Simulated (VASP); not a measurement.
A run of VASP 6.6.1 is set up as follows.

The input INCAR:

```
PREC = Accurate
ENCUT = 520
EDIFF = 1E-6
ISMEAR = 1
SIGMA = 0.117
LREAL = Auto
LASPH = T
NELM = 80
ALGO = Fast
ISIF = 2
LWAVE = F
LCHARG = F
GGA = PE
NBANDS = 78
```

Contents of KPOINTS:

```
regular mesh
0
Gamma
  2 2 2
```

Contents of POSCAR:

```
Ba4Zn4S4O3
1.0
    7.9047420000      0.0000003100      0.0000000000
    1.9761857500     -6.4115919200      0.0000000000
    0.0000000000      0.0000000000     -6.1027870000
Ba Zn S O
4 4 4 3
Direct
    0.2042298896      0.2377258382      0.7618846930
    0.3185850601      0.7704130519      0.2429743984
    0.6726073603      0.2364450557      0.7563731128
    0.8015986624      0.7715162334      0.2419714140
    0.0323644755      0.8593803347      0.7284044159
    0.4494027166      0.1959170445      0.2514057921
    0.5516926993      0.8033326567      0.7442545512
    0.9621208254      0.1675738743      0.2975407793
    0.3388609309      0.6286583980      0.7445739135
    0.1508995600      0.3814929392      0.2573925651
    0.8490398646      0.6202442877      0.7448947505
    0.6629976039      0.3721952731      0.2521502061
    0.0171667710     -0.0505974177      0.0664740552
    0.4977167742      0.0057308941     -0.0050763692
    0.4971278918      0.0095113904      0.5050864466
```

Potentials or basis: VASP PAW PBE potentials, release 64 (Ba_sv, Zn, S, O).

The run is started by

```console
$ cat potpaw_PBE.64/Ba_sv/POTCAR potpaw_PBE.64/Zn/POTCAR potpaw_PBE.64/S/POTCAR potpaw_PBE.64/O/POTCAR > POTCAR
$ mpirun -np 1 vasp_std > vasp.out
```

(1) Predict the pressure.

(2) Estimate the band gap on the k mesh.

(3) Predict the largest force.

Results:

(1) 3.5 GPa.

(2) 1.29 eV, indirect (least direct gap 1.59 eV).

(3) 0.922 eV/Å.

Caveat: the k mesh is coarse (spacing up to 0.51 Å⁻¹), so the values aren't converged; spin-orbit coupling is left out, which moves the levels of the heavy elements.

Time and hardware: the PBE single point behind this (15 atoms in its input) needed 4.4 min on one MPI rank of Intel Xeon 6975P-C (Granite Rapids). The host was shared with other jobs.
